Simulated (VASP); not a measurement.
# TlSn (P4/mmm) in VASP: a series of runs

The runs below take TlSn through single point, with PBEsol.

Program: VASP 6.6.1. These are calculated values, not measurements. Logs are shortened: lines on timing, memory, paths and dates and some standing lists are left out, and cuts for length are marked.

## (1) The cell of the first run

It takes space group P4/mmm (No. 123, tetragonal). Conventional cell: a = 3.669 Å, b = 3.669 Å, c = 4.244 Å, α = 90.00°, β = 90.00°, γ = 90.00°. Within 4.4 Å of Tl (site symmetry 4/mmm) lie 8 Sn at 3.35 Å and 6 Tl at 3.67 to 4.24 Å. Sn (site symmetry 4/mmm) has 8 Tl at 3.35 Å and 6 Sn at 3.67 to 4.24 Å within 4.4 Å.

## (2) Single point, PBEsol (strain +0.015 along x and y, -0.030 along z)

The input, INCAR:

```
ALGO = Fast ; EDIFF = 1E-6
ENCUT = 520 ; GGA = PS
ISIF = 2 ; ISMEAR = 0
LASPH = T ; LCHARG = F
LREAL = F ; LWAVE = F
NBANDS = 20 ; NELM = 60
PREC = Accurate ; SIGMA = 0.15
```

The input, KPOINTS:

```
k-points
0
Gamma
  14 14 12
```

The input, POSCAR:

```
TlSn
1.0
    3.6689508134      0.0000000000      0.0000000000
    0.0000000000      3.6689508134      0.0000000000
    0.0000000000      0.0000000000      4.2437500000
Tl Sn
1 1
Direct
    0.0000000000      0.0000000000      0.0000000000
    0.5000000000      0.5000000000      0.5000000000
```

Potentials or basis: VASP PAW PBE potentials, release 64 (Tl_d, Sn_d).

Launch:

```bash
cat potpaw_PBE.64/Tl_d/POTCAR potpaw_PBE.64/Sn_d/POTCAR > POTCAR
mpirun -np 1 vasp_std > vasp.out
```

OUTCAR:

```text
EDIFF = 1E-6
   ENCUT = 520
   GGA = PS
   ISIF = 2
   ISMEAR = 0
   LASPH = T
   LREAL = F
   NELM = 60
   PREC = Accurate

 ion  position               nearest neighbor table
   1  0.000  0.000  0.000-   2 3.35   2 3.35   2 3.35   2 3.35   2 3.35   2 3.35   2 3.35   2 3.35

   2  0.500  0.500  0.500-   1 3.35   1 3.35   1 3.35   1 3.35   1 3.35   1 3.35   1 3.35   1 3.35

  LATTYP: Found a simple tetragonal cell.
 ALAT       =     3.6689508134
 C/A-ratio  =     1.1566658197

  Lattice vectors:

 A1 = (   3.6689508134,   0.0000000000,   0.0000000000)
 A2 = (   0.0000000000,   3.6689508134,   0.0000000000)
 A3 = (   0.0000000000,   0.0000000000,   4.2437500000)

Analysis of symmetry for initial positions (statically):
=====================================================================
 Subroutine PRICEL returns:
 Original cell was already a primitive cell.

 Routine SETGRP: Setting up the symmetry group for a
 simple tetragonal supercell.

 Subroutine GETGRP returns: Found 16 space group operations
 (whereof 16 operations were pure point group operations)
 out of a pool of 16 trial point group operations.

The static configuration has the point symmetry D_4h.

Analysis of symmetry for dynamics (positions and initial velocities):
=====================================================================
 Subroutine PRICEL returns:
 Original cell was already a primitive cell.

 Routine SETGRP: Setting up the symmetry group for a
 simple tetragonal supercell.

 Subroutine GETGRP returns: Found 16 space group operations
 (whereof 16 operations were pure point group operations)
 out of a pool of 16 trial point group operations.

The dynamic configuration has the point symmetry D_4h.

 Subroutine INISYM returns: Found 16 space group operations
 (whereof 16 operations are pure point group operations),
 and found     1 'primitive' translations

----------------------------------------------------------------------------------------

                                     Primitive cell

  volume of cell :      57.1260

  direct lattice vectors                    reciprocal lattice vectors
     3.668950813  0.000000000  0.000000000     0.272557483  0.000000000  0.000000000
     0.000000000  3.668950813  0.000000000     0.000000000  0.272557483  0.000000000
     0.000000000  0.000000000  4.243750000     0.000000000  0.000000000  0.235640648

  length of vectors
     3.668950813  3.668950813  4.243750000     0.272557483  0.272557483  0.235640648

[... 79 lines left out ...]
   NELM   =     60;   NELMIN=  2; NELMDL= -5     # of ELM steps
   EDIFF  = 0.1E-05   stopping-criterion for ELM
   LREAL  =      F    real-space projection
   EDIFFG = 0.1E-04   stopping-criterion for IOM
   NSW    =      0    number of steps for IOM
   IBRION =     -1    ionic relax: 0-MD 1-quasi-New 2-CG
   NFREE  =      0    steps in history (QN), initial steepest desc. (CG)
   ISIF   =      2    stress and relaxation
   ISYM   =      2    0-nonsym 1-usesym 2-fastsym
   POTIM  = 0.5000    time-step for ionic-motion
   TEBEG  =    0.0;   TEEND  =   0.0 temperature during run
   PSTRESS=    0.0 pullay stress
   NELECT =      27.0000    total number of electrons
   NUPDOWN=      -1.0000    fix difference up-down
   EMIN   =  10.00;   EMAX   =-10.00  energy-range for DOS
   EFERMI =   0.00;   METHOD = LEGACY
   ISMEAR =     0;   SIGMA  =   0.15  broadening in eV -4-tet -1-fermi 0-gaus
   EFERMI_NEDOS =   21; number of points for ismear=-14 and -15
   IALGO  =     68    algorithm
   IMIX   =      4    mixing-type and parameters
     AMIX     =   0.40;   BMIX     =  1.00
     AMIX_MAG =   1.60;   BMIX_MAG =  1.00
  volume/ion in A,a.u.               =      28.56       192.75
  Fermi-wavevector in a.u.,A,eV,Ry     =   1.275219  2.409815 22.125582  1.626184
  Thomas-Fermi vector in A             =   2.407944
   LORBIT       =      0    0 simple, 1 ext, 2 COOP (PROOUT), +10 PAW based schemes
   GGA     = PS    functional components
   LHFCALC =     F    Hartree Fock is set to
   AEXX    =    0.0000 exact exchange contribution
   IVDW    =     0    specifies the selected vdW correction
   LEPSILON=     F    determine dielectric tensor
   LRPA    =     F    only Hartree local field effects (RPA)
 non-spin polarized calculation
 RMM-DIIS sequential band-by-band and
 Gauss-broadening in eV      SIGMA  =   0.15
  energy-cutoff  :      520.00
  volume of cell :       57.13
 maximum number of plane-waves:      1556
 NGX is ok and might be reduce to    28
   NGX = 13   NGY = 13   NGZ = 15

 number of electron      26.9999997 magnetization

 Free energy of the ion-electron system (eV)
  ---------------------------------------------------
  ext. energy  EPLUGINS =         0.00000000
  ---------------------------------------------------
  free energy    TOTEN  =        -6.78200666 eV

  energy without entropy =       -6.77033955  energy(sigma->0) =       -6.77617310

 E-fermi :   6.8360     XC(G=0): -10.3254

 val. band max:        6.8353629210   @ k =   0.5000   0.2143   0.0833
 cond. band min:       6.8427551940   @ k =   0.5000   0.5000   0.5000
 fundamental gap:      0.0073922730
 Fermi energy:         6.8360286045

 k-point     1 :       0.0000    0.0000    0.0000
  band No.  band energies     occupation
      1     -14.5858      2.00000
      2     -14.5605      2.00000
      3     -14.5328      2.00000
      4     -14.5328      2.00000
      5     -14.5224      2.00000
      6      -4.6494      2.00000
[... 541 lines left out ...]
     19      15.7406      0.00000
     20      16.4976      0.00000

 [... further k-points ...]

------------------------ aborting loop because EDIFF is reached ----------------------------------------

  FORCE on cell =-STRESS in cart. coord.  units (eV):
  Direction    XX          YY          ZZ          XY          YZ          ZX
  --------------------------------------------------------------------------------------
  -------------------------------------------------------------------------------------
  Total       -0.7220617     -0.7220617     -0.4022063      0.0000000     -0.0000000      0.0000000
  in kB      -20.2512267    -20.2512267    -11.2804348      0.0000000     -0.0000000      0.0000000
  external PRESSURE =     -17.2609627 kB  Pullay stress =       0.0000000 kB

 VOLUME and BASIS-vectors are now :
 -----------------------------------------------------------------------------
  energy-cutoff  :      520.00
  volume of cell :       57.13
      direct lattice vectors                 reciprocal lattice vectors
     3.668950813  0.000000000  0.000000000     0.272557483  0.000000000  0.000000000
     0.000000000  3.668950813  0.000000000     0.000000000  0.272557483  0.000000000
     0.000000000  0.000000000  4.243750000     0.000000000  0.000000000  0.235640648

 POSITION                                       TOTAL-FORCE (eV/Angst)
 -----------------------------------------------------------------------------------
      0.00000      0.00000      0.00000         0.000000      0.000000      0.000000
      1.83448      1.83448      2.12188         0.000000      0.000000      0.000000
 -----------------------------------------------------------------------------------
    total drift:                                0.000000      0.000000      0.000000

  FREE ENERGIE OF THE ION-ELECTRON SYSTEM (eV)
  ---------------------------------------------------
  free  energy   TOTEN  =        -6.7820066630 eV

  energy  without entropy=       -6.7703395464  energy(sigma->0) =       -6.77617310
```

OSZICAR:

```text
N       E                     dE             d eps       ncg     rms          rms(c)
DAV:   1     0.199480396267E+03    0.19948E+03   -0.13713E+04 10332   0.171E+03
DAV:   2     0.815386677603E+01   -0.19133E+03   -0.18619E+03 10168   0.435E+02
DAV:   3    -0.645944963140E+01   -0.14613E+02   -0.14486E+02 11604   0.104E+02
DAV:   4    -0.683077462730E+01   -0.37132E+00   -0.37110E+00 11300   0.162E+01
DAV:   5    -0.684176999068E+01   -0.10995E-01   -0.10995E-01 12740   0.298E+00    0.289E+00
RMM:   6    -0.679196849892E+01    0.49801E-01   -0.82273E-02 11015   0.231E+00    0.193E+00
RMM:   7    -0.678275562128E+01    0.92129E-02   -0.42172E-02 11102   0.172E+00    0.709E-01
RMM:   8    -0.678197797961E+01    0.77764E-03   -0.42066E-03 12662   0.573E-01    0.640E-02
RMM:   9    -0.678200137325E+01   -0.23394E-04   -0.70307E-04 14380   0.214E-01    0.424E-02
RMM:  10    -0.678200638739E+01   -0.50141E-05   -0.98986E-05 15676   0.100E-01    0.238E-02
RMM:  11    -0.678200717971E+01   -0.79232E-06   -0.25595E-05 13510   0.448E-02    0.828E-03
RMM:  12    -0.678200666304E+01    0.51667E-06   -0.47427E-06 10937   0.195E-02
   1 F= -.67820067E+01 E0= -.67761731E+01  d E =-.116671E-01
```

It took 4 min on 1 thread of Intel Xeon 8259CL, shared host; peak memory 0.39 GiB.

Results:

```
Free energy            : -6.7820 eV
Pressure               : -1.7 GPa
Band gap on the k mesh : zero (an odd number of electrons rules out a gap without spin polarisation)
```

Stress tensor (GPa, compression positive):
```
-2.03  0.00  0.00
 0.00 -2.03  0.00
 0.00  0.00 -1.13
```

Caveat: the cell differs from its parent crystal (strain +0.015 along x and y, -0.030 along z); the PAW data sets were made with another functional, which shifts forces and pressure a little; spin-orbit coupling is left out, which moves the levels of the heavy elements.

## (3) Single point, PBEsol (strain +0.000 along x and y, +0.015 along z)

The input, INCAR:

```
SYSTEM = TlSn
  PREC = Accurate
  ENCUT = 520
  EDIFF = 1E-7
  ISMEAR = 0
  SIGMA = 0.15
  LREAL = .FALSE.
  LASPH = .TRUE.
  NELM = 80
  ALGO = Fast
  ISIF = 2
  LWAVE = .FALSE.
  LCHARG = .TRUE.
  GGA = PS
  LELF = .TRUE.
  LVHAR = .TRUE.
  NBANDS = 20
```

The input, KPOINTS:

```
regular mesh
0
G
  14 14 12
  0 0 0
```

The input, POSCAR:

```
TlSn
1.0
    3.6147298654      0.0000000000      0.0000000000
    0.0000000000      3.6147298654      0.0000000000
    0.0000000000      0.0000000000      4.4406250000
Tl Sn
1 1
Direct
    0.0000000000      0.0000000000      0.0000000000
    0.5000000000      0.5000000000      0.5000000000
```

Potentials or basis: VASP PAW PBE potentials, release 64 (Tl_d, Sn_d).

Launch:

```bash
cat potpaw_PBE.64/Tl_d/POTCAR potpaw_PBE.64/Sn_d/POTCAR > POTCAR
mpirun -np 1 vasp_std > vasp.out
```

OUTCAR:

```text
SYSTEM = TlSn
   PREC = Accurate
   ENCUT = 520
   EDIFF = 1E-7
   ISMEAR = 0
   LREAL = .FALSE.
   LASPH = .TRUE.
   NELM = 80
   ISIF = 2
   GGA = PS

 ion  position               nearest neighbor table
   1  0.000  0.000  0.000-   2 3.39   2 3.39   2 3.39   2 3.39   2 3.39   2 3.39   2 3.39   2 3.39

   2  0.500  0.500  0.500-   1 3.39   1 3.39   1 3.39   1 3.39   1 3.39   1 3.39   1 3.39   1 3.39

  LATTYP: Found a simple tetragonal cell.
 ALAT       =     3.6147298654
 C/A-ratio  =     1.2284804578

  Lattice vectors:

[... 742 lines left out ...]

  FORCE on cell =-STRESS in cart. coord.  units (eV):
  Direction    XX          YY          ZZ          XY          YZ          ZX
  --------------------------------------------------------------------------------------
  -------------------------------------------------------------------------------------
  Total       -0.9228307     -0.9228307     -0.6460727      0.0000000     -0.0000000      0.0000000
  in kB      -25.4821948    -25.4821948    -17.8400543      0.0000000     -0.0000000      0.0000000
  external PRESSURE =     -22.9348146 kB  Pullay stress =       0.0000000 kB

 VOLUME and BASIS-vectors are now :
 -----------------------------------------------------------------------------
  energy-cutoff  :      520.00
  volume of cell :       58.02
      direct lattice vectors                 reciprocal lattice vectors
     3.614729865  0.000000000  0.000000000     0.276645846  0.000000000  0.000000000
     0.000000000  3.614729865  0.000000000     0.000000000  0.276645846  0.000000000
     0.000000000  0.000000000  4.440625000     0.000000000  0.000000000  0.225193526

 POSITION                                       TOTAL-FORCE (eV/Angst)
 -----------------------------------------------------------------------------------
      0.00000      0.00000      0.00000         0.000000      0.000000      0.000000
      1.80736      1.80736      2.22031         0.000000      0.000000      0.000000
 -----------------------------------------------------------------------------------
    total drift:                                0.000000      0.000000      0.000000

  FREE ENERGIE OF THE ION-ELECTRON SYSTEM (eV)
  ---------------------------------------------------
  free  energy   TOTEN  =        -6.7848068976 eV

  energy  without entropy=       -6.7746319215  energy(sigma->0) =       -6.77971941
```

Run time: 5.9 min. Hardware: 1 thread of Intel Xeon 8259CL, shared host; peak memory 0.41 GiB.

What came out:

| Item | Value |
| --- | --- |
| Free energy | -6.7848 eV |
| Pressure | -2.3 GPa |
| Band gap on the k mesh | zero (an odd number of electrons rules out a gap without spin polarisation) |

Stress tensor (GPa, compression positive):
```
-2.55  0.00  0.00
 0.00 -2.55  0.00
 0.00  0.00 -1.78
```

Levels at points of the mesh, in eV from the Fermi level:
```tsv
k point	band 12	band 13	band 14	band 15	band 16	band 17
(0.00, 0.00, 0.00)	-3.09	-1.67	1.72	1.72	5.22	6.08
(0.50, 0.00, 0.00)	-6.94	1.05	1.45	1.65	2.36	4.29
(0.50, 0.50, 0.00)	-4.53	-3.03	-3.03	2.32	4.23	4.23
(0.00, 0.00, 0.50)	-7.99	3.46	3.46	3.55	4.40	4.99
(0.50, 0.00, 0.50)	-5.65	-3.74	-3.46	4.45	6.95	7.02
(0.50, 0.50, 0.50)	-3.95	-0.99	-0.99	-0.14	-0.14	0.23
```

Caveat: the cell differs from its parent crystal (strain +0.000 along x and y, +0.015 along z); the PAW data sets were made with another functional, which shifts forces and pressure a little; spin-orbit coupling is left out, which moves the levels of the heavy elements.

## (4) Single point, PBEsol (strain +0.015 along x and y, -0.015 along z)

The input, INCAR:

```
SYSTEM = TlSn
PREC = Accurate ; ENCUT = 520
EDIFF = 1E-7 ; ISMEAR = 0
SIGMA = 0.15 ; LREAL = .FALSE.
LASPH = .TRUE. ; NELM = 100
ALGO = Fast ; ISIF = 2
LWAVE = .FALSE. ; LCHARG = .TRUE.
GGA = PS ; LELF = .TRUE.
LVHAR = .TRUE. ; NBANDS = 20
```

The input, KPOINTS:

```
Automatic mesh
0
G
  14 14 12
  0 0 0
```

The input, POSCAR:

```
TlSn
1.0
    3.6689508134      0.0000000000      0.0000000000
    0.0000000000      3.6689508134      0.0000000000
    0.0000000000      0.0000000000      4.3093750000
Tl Sn
1 1
Direct
    0.0000000000      0.0000000000      0.0000000000
    0.5000000000      0.5000000000      0.5000000000
```

Potentials or basis: VASP PAW PBE potentials, release 64 (Tl_d, Sn_d).

Launch:

```bash
cat potpaw_PBE.64/Tl_d/POTCAR potpaw_PBE.64/Sn_d/POTCAR > POTCAR
mpirun -np 1 vasp_std > vasp.out
```

OUTCAR:

```text
SYSTEM = TlSn
   PREC = Accurate
   ENCUT = 520
   EDIFF = 1E-7
   ISMEAR = 0
   LREAL = .FALSE.
   LASPH = .TRUE.
   NELM = 100
   ISIF = 2
   GGA = PS

 ion  position               nearest neighbor table
   1  0.000  0.000  0.000-   2 3.37   2 3.37   2 3.37   2 3.37   2 3.37   2 3.37   2 3.37   2 3.37

   2  0.500  0.500  0.500-   1 3.37   1 3.37   1 3.37   1 3.37   1 3.37   1 3.37   1 3.37   1 3.37

  LATTYP: Found a simple tetragonal cell.
 ALAT       =     3.6689508134
 C/A-ratio  =     1.1745524045

  Lattice vectors:

 A1 = (   3.6689508134,   0.0000000000,   0.0000000000)
 A2 = (   0.0000000000,   3.6689508134,   0.0000000000)
 A3 = (   0.0000000000,   0.0000000000,   4.3093750000)

Analysis of symmetry for initial positions (statically):
=====================================================================
 Subroutine PRICEL returns:
 Original cell was already a primitive cell.

 Routine SETGRP: Setting up the symmetry group for a
 simple tetragonal supercell.

 Subroutine GETGRP returns: Found 16 space group operations
 (whereof 16 operations were pure point group operations)
 out of a pool of 16 trial point group operations.

The static configuration has the point symmetry D_4h.
[... 160 lines left out ...]

  energy without entropy =       -6.76352681  energy(sigma->0) =       -6.76920668

 E-fermi :   6.6708     XC(G=0): -10.2516

 val. band max:        6.6678970347   @ k =   0.1429   0.0714   0.3333
 cond. band min:       6.6824115039   @ k =   0.5000   0.2143   0.0833
 fundamental gap:      0.0145144692
 Fermi energy:         6.6707779114

 k-point     1 :       0.0000    0.0000    0.0000
  band No.  band energies     occupation
      1     -14.7512      2.00000
      2     -14.7248      2.00000
      3     -14.6981      2.00000
      4     -14.6981      2.00000
      5     -14.6876      2.00000
      6      -4.8007      2.00000
[... 541 lines left out ...]
     19      15.4890      0.00000
     20      16.1785      0.00000

 [... further k-points ...]

------------------------ aborting loop because EDIFF is reached ----------------------------------------

  FORCE on cell =-STRESS in cart. coord.  units (eV):
  Direction    XX          YY          ZZ          XY          YZ          ZX
  --------------------------------------------------------------------------------------
  -------------------------------------------------------------------------------------
  Total       -0.9475145     -0.9475145     -0.5846603      0.0000000     -0.0000000     -0.0000000
  in kB      -26.1696785    -26.1696785    -16.1479026      0.0000000     -0.0000000     -0.0000000
  external PRESSURE =     -22.8290865 kB  Pullay stress =       0.0000000 kB

 VOLUME and BASIS-vectors are now :
 -----------------------------------------------------------------------------
  energy-cutoff  :      520.00
  volume of cell :       58.01
      direct lattice vectors                 reciprocal lattice vectors
     3.668950813  0.000000000  0.000000000     0.272557483  0.000000000  0.000000000
     0.000000000  3.668950813  0.000000000     0.000000000  0.272557483  0.000000000
     0.000000000  0.000000000  4.309375000     0.000000000  0.000000000  0.232052212

 POSITION                                       TOTAL-FORCE (eV/Angst)
 -----------------------------------------------------------------------------------
      0.00000      0.00000      0.00000         0.000000      0.000000      0.000000
      1.83448      1.83448      2.15469         0.000000      0.000000      0.000000
 -----------------------------------------------------------------------------------
    total drift:                                0.000000      0.000000      0.000000

  FREE ENERGIE OF THE ION-ELECTRON SYSTEM (eV)
  ---------------------------------------------------
  free  energy   TOTEN  =        -6.7748865415 eV

  energy  without entropy=       -6.7635268114  energy(sigma->0) =       -6.76920668
```

Wall time 5.4 min (1 thread of Intel Xeon 8259CL, shared host); peak memory 0.4 GiB.

Results:

```yaml
Free_energy: -6.7749 eV
Pressure: -2.3 GPa
Band_gap_on_the_k_mesh: zero (an odd number of electrons rules out a gap without spin polarisation)
```

Caveat: the cell differs from its parent crystal (strain +0.015 along x and y, -0.015 along z); the PAW data sets were made with another functional, which shifts forces and pressure a little; spin-orbit coupling is left out, which moves the levels of the heavy elements.

(Part 1 of 2 ends here.)

The gap in the log of VASP goes by the Fermi energy; the results here count the filled bands.